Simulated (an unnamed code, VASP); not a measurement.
# TiSe2: VASP beside the unnamed code

Aim: how closely do two programs agree when they are given the same cell, functional and k mesh? Of the first pair: The structure shown is the start of the unnamed-code relaxation below; VASP solves that cell, so the two are compared at the walk's first step.

Calculated with the unnamed code; plane waves, with VASP 6.6.1 beside it; PBE.

### 1. Set-up

The cell holds 3 atoms: 2 Se and 1 Ti. Its edges and angles: a = 3.496 Å, b = 3.496 Å, c = 30.123 Å, α = 90.0°, β = 90.0°, γ = 60.0°. Vacuum lies along c. The height across the vacuum is the one that the program set for its solve, not the one typed.

### 2. The unnamed code: relaxation, PBE

The unnamed code runs on its default PAW (the set named soft_2) files.

The two programs are compared at the cell with which this relaxation starts, whose forces are those of its first step.

input.yaml reads:

```yaml
crystal:
  lattice:
    - [3.49632385, 0.0, 0.0]
    - [1.74816193, 3.02790528, 0.0]
    - [0.0, 0.0, 19.4153488]
  atoms:
    - { symbol: Se, position: [0.0, 0.0, 0.58141877] }
    - { symbol: Se, position: [0.66666667, 0.66666667, 0.41858123] }
    - { symbol: Ti, position: [0.33333333, 0.33333333, 0.5] }
  periodic: [true, true, false]
kpoints:
  mp_grid: { grid: [9, 9, 1] }
scf:
  occupations: { method: fermi_dirac, width: 0.05 }
hamiltonian:
  xc: pbe
  pseudopotentials: { kind: paw }
output:
  forces: true
  stress: true
relax:
  f_tol: 0.02
  max_steps: 50
  cell: {}
```

Run with:

```
dft run input.yaml --threads 4 --pin off --max-ram 8192MiB --backend cpu --events-out ev --progress --plain --runs-dir out
```

Numbers of over 12 decimals in the logs are rounded to 6 here.

What it wrote:

```text
Warning: crystal.periodic: the lattice vector that does not repeat stood 0.000° off the slab's normal, 19.415 Å along it as the deck builds it. The run solves the slab on a vector along the normal, 30.123 Å long, with every atom where it was (on the deck's vector they left 16.25 Å outside them, and the widest stretch free of ions among them is 1.58 Å). A fractional position that the run reports is one of the run's ce [...]
crystal.periodic: the lattice vector that does not repeat stood 0.000° off the slab's normal, 19.415 Å along it as the deck builds it. The run solves the slab on a vector along the normal, 30.123 Å long, with every atom where it was (on the deck's vector they left 16.25 Å outside them, and the widest stretch free of ions among them is 1.58 Å). A fractional position that the run reports is one of the run's cell, which [...]
Engine: dft, x86_64-unknown-linux-gnu
Pseudopotentials: kind: paw
Pseudopotential: Se, paw, valence charge 16, recommended cutoff 420 eV (normal), Se.paw
Pseudopotential: Ti, paw, valence charge 12, recommended cutoff 420 eV (normal), Ti.paw
Functional definition: PBE
  parameter kappa = 0.804
  parameter beta = 0.066725
  exchange = pbe_x(kappa = kappa, mu = beta*pi^2/3)
  correlation = pbe_c(beta = beta)
Crystal: 3 atoms, lattice volume = 318.899 Å³
Basis set: ecut = 420 eV, 6203 PW (Γ), exchange–correlation on 48×48×432 points (8 copies of the dense FFT grid, shifted against one another)
Bands: 27, of which v1, the nominal top of the filled ones, is band 22 counted from 1 (21 counted from 0)
Symmetry: 12 space group operations
Space group: P-3m1 (ITA 164), of the structure as read, at distance tolerance 6.8e-5 Å
k-points: 12 of 81
Non-local potential: Se, projectors of the file, l = 0: 2, l = 1: 2, l = 2: 3, l = 3: 1
Non-local potential: Ti, projectors of the file, l = 0: 3, l = 1: 2, l = 2: 3, l = 3: 1
PAW form: soft (Blöchl's): semilocal exchange-correlation on the pseudo side does not see the compensation charge
PAW one-centre angular grid: Se, 590 points (default); XC on 64 Gauss nodes
PAW one-centre angular grid: Ti, 590 points (default); XC on 64 Gauss nodes
Initial density: superposition of atomic densities (neutral atoms: chi_scale 0, normalization atom), corrected by the library's trained network
Initial wavefunctions: pseudopotential atomic-orbital guess
Functional: x = pbe(κ = 0.804, μ = 0.219515), c = pbe(β = 0.066725)
SCF iter   1: F=—  HF=-13441.186215 eV  |F-HF|=—  |Δ(HF+E_count)|=         —  Δρ=8.26e-4  dr2=2.58e-3  ethr=1.77e-3  ⟨swp⟩=10.6  Hψ=1796  notcnv=0
preconditioner: auto → LDOS  [metal: Δε(μ)=0.091 eV  Ē_g=7.069 eV  σ=0.050 eV  W_gap=0.38  n_scr=18 (ndim 8)  ℏωp=8.3 eV  f_vac=0.771  D(μ)=1.26/eV (n_scr^D=8)  β→1.0]
[...]
Initial density: handed on by an earlier stage of this run
Initial wavefunctions: those handed on with the density
iter 1 solved again at ethr=5.92e-6 eV; its pass at ethr=3.10e-3 eV (dr2=2.61e-3 eV) is discarded
SCF iter   1: F=—  HF=-13441.191354 eV  |F-HF|=—  |Δ(HF+E_count)|=         —  Δρ=1.01e-3  dr2=2.71e-3  ethr=5.92e-6  ⟨swp⟩=3.0  Hψ=2323  notcnv=0
preconditioner: auto → LDOS  [insulator: Δε(μ)=0.265 eV  Ē_g=7.033 eV  σ=0.050 eV  W_gap=0.68  n_scr=18 (ndim 8)  ℏωp=8.2 eV  f_vac=0.775  D(μ)=0.77/eV (n_scr^D=6)  ε∞_Penn≈2.4  β→1.0]
SCF iter   2: F=—  HF=-13441.191167 eV  |F-HF|=—  |Δ(HF+E_count)|=   1.86e-4  Δρ=3.32e-4  dr2=8.14e-4  ethr=5.92e-6  ⟨swp⟩=3.7  Hψ=725  notcnv=0
SCF iter   3: F=—  HF=-13441.191060 eV  |F-HF|=—  |Δ(HF+E_count)|=   1.08e-4  Δρ=1.61e-4  dr2=4.34e-4  ethr=1.85e-6  ⟨swp⟩=3.8  Hψ=748  notcnv=0
SCF iter   4: F=—  HF=-13441.190985 eV  |F-HF|=—  |Δ(HF+E_count)|=   7.52e-5  Δρ=6.98e-5  dr2=2.29e-5  ethr=9.87e-7  ⟨swp⟩=2.1  Hψ=398  notcnv=0
SCF iter   5: F=—  HF=-13441.191059 eV  |F-HF|=—  |Δ(HF+E_count)|=   7.45e-5  Δρ=2.16e-5  dr2=4.92e-6  ethr=5.20e-8  ⟨swp⟩=3.9  Hψ=731  notcnv=0
SCF iter   6: F=-13441.191059 eV  HF=-13441.191059 eV  |F-HF|=1.01e-8  |Δ(HF+E_count)|=   4.81e-7  Δρ=5.12e-6  dr2=2.48e-7  ethr=6.82e-10  ⟨swp⟩=6.2  Hψ=1641  notcnv=0
SCF 2 converged in 6 iterations: F = -13441.191059 eV  dr2 = 2.48e-7
relax step   2: F+E_penalty+E_count = -13441.19105858 eV  Δ(F+E_penalty+E_count) = -7.794e-3 eV  max|allowed force component| = 1.796e-1 eV/Å  Δτ_max = 0.0500 Å  P = +0.408 N/m  Ω = 326.920 Å³  energy of the carried Pulay correction = -1.263e-4 eV  fix = [c, alpha, beta]  reactions: c +0.000 N/m  (6 SCF iters, dr2 threshold 3.00e-7 eV, accepted)
[...]
relax step   3: F+E_penalty+E_count = -13441.19381377 eV  Δ(F+E_penalty+E_count) = -2.755e-3 eV  max|allowed force component| = 3.055e-2 eV/Å  Δτ_max = 0.0162 Å  P = +0.216 N/m  Ω = 325.919 Å³  energy of the carried Pulay correction = -1.107e-4 eV  fix = [c, alpha, beta]  reactions: c +0.000 N/m  (5 SCF iters, dr2 threshold 3.00e-7 eV, accepted)
[...]
relax step   4: F+E_penalty+E_count = -13441.19406903 eV  Δ(F+E_penalty+E_count) = -2.553e-4 eV  max|allowed force component| = 5.207e-4 eV/Å  Δτ_max = 0.0006 Å  P = +0.022 N/m  Ω = 326.957 Å³  energy of the carried Pulay correction = -1.269e-4 eV  fix = [c, alpha, beta]  reactions: c +0.000 N/m  (5 SCF iters, dr2 threshold 6.71e-8 eV, accepted)
[...]
relax step   5: F+E_penalty+E_count = -13441.19418702 eV  Δ(F+E_penalty+E_count) = -1.180e-4 eV  max|allowed force component| = 4.824e-4 eV/Å  Δτ_max = 0.0000 Å  P = +0.021 N/m  Ω = 326.957 Å³  fix = [c, alpha, beta]  reactions: c +0.000 N/m  stress off target by 2.09e-2 N/m on what of the cell is left free  SCF on the basis re-selected at this cell (its energy is not comparable with the rows above)  (8 SCF iters)
basis re-selected at this cell: Δ(F+E_penalty+E_count) = -1.180e-4 eV, ΔP = -0.001 N/m vs the last step (what re-selecting the basis moved, of the pressure what is left beyond the Pulay correction that the steps carried, after the strain that the cell walked since its last selection, with what the two solves' SCF thresholds leave and, on support functions, any second-order correction that the steps lacked; it is no m [...]
SCF converged after 8 iterations
Free energy (F): -13441.194187 eV
Harris-Foulkes:  -13441.194187 eV  (|F-HF|=2.61e-9)
Internal energy: -13441.187596 eV  (E = F + TS)
E sigma→0 (E₀):  -13441.190891 eV
Entropy (-TS):   -0.006592 eV (-2.197 meV/atom)
Fermi energy:    -5.377731 eV
--- Per-component energies (eV) ---
  E_band       = -1578.261203
  E_kinetic    = 508.376804
  E_local      = -101129.412006  (includes V_loc(G=0)·N_el)
  E_nonlocal   = -1185.273429
  E_hartree    = 50138.830455
  E_xc         = -306.456698
  E_vxc        = -318.983915  (∫ρ·V_xc dr)
  E_paw        = -4868.797759  (= ΣΔE_a)
  E_vpaw       = 269.371703  (= ΣTr[D̂ρ^β])
  E_aug_tail   = -0.001093  (compensation charges beyond the density's cutoff)
  E_ewald      = 43401.546131
  E_smearing   = -0.006592  (= −TS)
  E_closure    = -0.000000  (closes the sum)
  Σ components = -13441.194187   (vs F -13441.194187, Δ=0.00e0)
--- Forces (eV/Å), atoms counted from 1 ---
  atom   1  Se     0.00000000    -0.00000000     0.00048239
  atom   2  Se    -0.00000000     0.00000000    -0.00048239
  atom   3  Ti     0.00000000    -0.00000000     0.00000000
  max |Σ_I F_I| component: 4.63e-18 eV/Å
--- 2D stress c σ (N/m, compression-positive) ---
        0.020938       0.000000      -0.000000
        0.000000       0.020938       0.000000
       -0.000000       0.000000       0.000000
  P = ½ c Tr σ = 0.0209 N/m
--- Relaxed structure (4 steps of the walk, 4 accepted, 1 SCFs on fresh bases) ---
  F+E_penalty+E_count = -13441.19418702 eV   max|allowed force component| = 4.824e-4 eV/Å   (the final SCF, on the basis selected at the relaxed cell)
  cell:  # Å, volume = 326.9565 Å³
    - [3.540217, -2.9229919968057497e-9, 0]
    - [1.770109, 3.065918, 0]
    - [0, 0, 30.123095]
  atoms:
    - { symbol: Se, position: [-6.092722341119079e-19, 6.092722341119072e-19, 0.373641] }
    - { symbol: Se, position: [0.666667, 0.666667, 0.270893] }
    - { symbol: Ti, position: [0.333333, 0.333333, 0.322267] }
```

Elapsed: 9.6 s, on 4 threads of AMD EPYC 7R13 (Zen 3), shared host; peak memory 0.75 GiB.

The column dr2 measures how far the density is from self-consistency, as an energy; F and HF (Harris–Foulkes) agree once it is small.

### 3. VASP: single point, PBE, start cell, pair 1

The same cell, functional, mesh and smearing now go to VASP, with its own data sets.

Lines of VASP's logs that name or quote its potential files are left out.

INCAR reads:

```
SYSTEM = TiSe2
PREC = Accurate
ENCUT = 400
EDIFF = 1E-06
NELM = 120
ISMEAR = -1
SIGMA = 0.05
LREAL = .FALSE.
ALGO = Normal
GGA = PE
NBANDS = 18
LASPH = .TRUE.
LORBIT = 11
LWAVE = .FALSE.
LCHARG = .FALSE.
ISIF = 2
LDIPOL = .TRUE.
IDIPOL = 3
DIPOL = 0.5 0.5 0.322
LVHAR = .TRUE.
GGA_COMPAT = .FALSE.
NELMDL = -8
```

POSCAR reads:

```
TiSe2
1.0
    3.4963240000      0.0000000000      0.0000000000
    1.7481620000      3.0279050000      0.0000000000
    0.0000000000      0.0000000000     30.1230950000
Se Ti
2 1
Direct
    0.0000000000      0.0000000000      0.3747439631
    0.6666665566      0.6666668868      0.2697897079
    0.3333332783      0.3333334434      0.3222668189
```

KPOINTS reads:

```
Automatic mesh
0
Gamma
9 9 1
0 0 0
```

PAW data sets: Se and Ti_sv (PBE family, release 64).

Run with:

```
mpirun -np 1 vasp_std
```

What it wrote:

```text
[banner, memory and clock lines left out]
running    1 mpi-ranks, on    1 nodes
 distrk:  each k-point on    1 cores,    1 groups
 distr:  one band on    1 cores,    1 groups

 POSCAR found type information on POSCAR SeTi
 POSCAR found :  2 types and       3 ions
 LDA part: xc-table for (Slater+PW92), standard interpolation
 POSCAR, INCAR and KPOINTS ok, starting setup
 FFT: planning ... GRIDC
 FFT: planning ... GRID_SOFT
 FFT: planning ... GRID
 WAVECAR not read
 entering main loop
       N       E                     dE             d eps       ncg     rms          rms(c)
DAV:   1     0.156650913993E+03    0.15665E+03   -0.97026E+03   536   0.823E+02
DAV:   2     0.222838511417E+01   -0.15442E+03   -0.15101E+03   566   0.225E+02
DAV:   3    -0.202610012246E+02   -0.22489E+02   -0.22401E+02   768   0.784E+01
DAV:   4    -0.212103071850E+02   -0.94931E+00   -0.94691E+00   590   0.155E+01
DAV:   5    -0.212884495625E+02   -0.78142E-01   -0.78131E-01   684   0.334E+00
DAV:   6    -0.212891153655E+02   -0.66580E-03   -0.66578E-03   606   0.406E-01
DAV:   7    -0.212891380387E+02   -0.22673E-04   -0.22672E-04   656   0.603E-02
DAV:   8    -0.212891382320E+02   -0.19330E-06   -0.19333E-06   590   0.679E-03    0.122E+01
DAV:   9    -0.199065150027E+02    0.13826E+01   -0.34205E+01   508   0.434E+01    0.120E+01
DAV:  10    -0.187384441626E+02    0.11681E+01   -0.29862E+01   572   0.365E+01    0.571E+00
DAV:  11    -0.182144112463E+02    0.52403E+00   -0.37888E+00   466   0.152E+01    0.158E+00
DAV:  12    -0.181994979694E+02    0.14913E-01   -0.13532E-01   494   0.289E+00    0.915E-01
DAV:  13    -0.181902487595E+02    0.92492E-02   -0.34586E-02   532   0.126E+00    0.330E-01
DAV:  14    -0.181886893085E+02    0.15595E-02   -0.26636E-03   554   0.401E-01    0.128E-01
[...]
DAV:  21    -0.181887119240E+02   -0.12885E-04   -0.11837E-05   496   0.245E-02    0.418E-03
DAV:  22    -0.181887555342E+02   -0.43610E-04   -0.25018E-06   412   0.111E-02    0.146E-03
DAV:  23    -0.181887638488E+02   -0.83146E-05   -0.11629E-06   444   0.307E-03    0.188E-03
DAV:  24    -0.181887762995E+02   -0.12451E-04   -0.91878E-07   386   0.475E-03    0.103E-03
DAV:  25    -0.181887789759E+02   -0.26763E-05   -0.95312E-08   366   0.171E-03    0.100E-03
DAV:  26    -0.181887816686E+02   -0.26927E-05   -0.96170E-08   344   0.111E-03    0.230E-04
DAV:  27    -0.181887828008E+02   -0.11322E-05   -0.26940E-08   322   0.597E-04    0.252E-04
DAV:  28    -0.181887834572E+02   -0.65635E-06   -0.96780E-09   288   0.407E-04
   1 F= -.18188783E+02 E0= -.18183739E+02  d E =-.100894E-01
```

(Continued in part 2 of 2.)

[Lines on the potential files, build, host, timing and source positions are cut from VASP's logs without a mark.]

[Logs are printed without paths, hosts, clocks, repeated set-up lines and the standing remarks that a program may print on its own settings, such as how far it seeks lower states.]

[Hosts, paths, dates, database ids (printed as entryN), source tags and the programs' standing remarks are cut or masked in the printed files.]

[VASP runs that did not converge can be left out without a line of their own.]
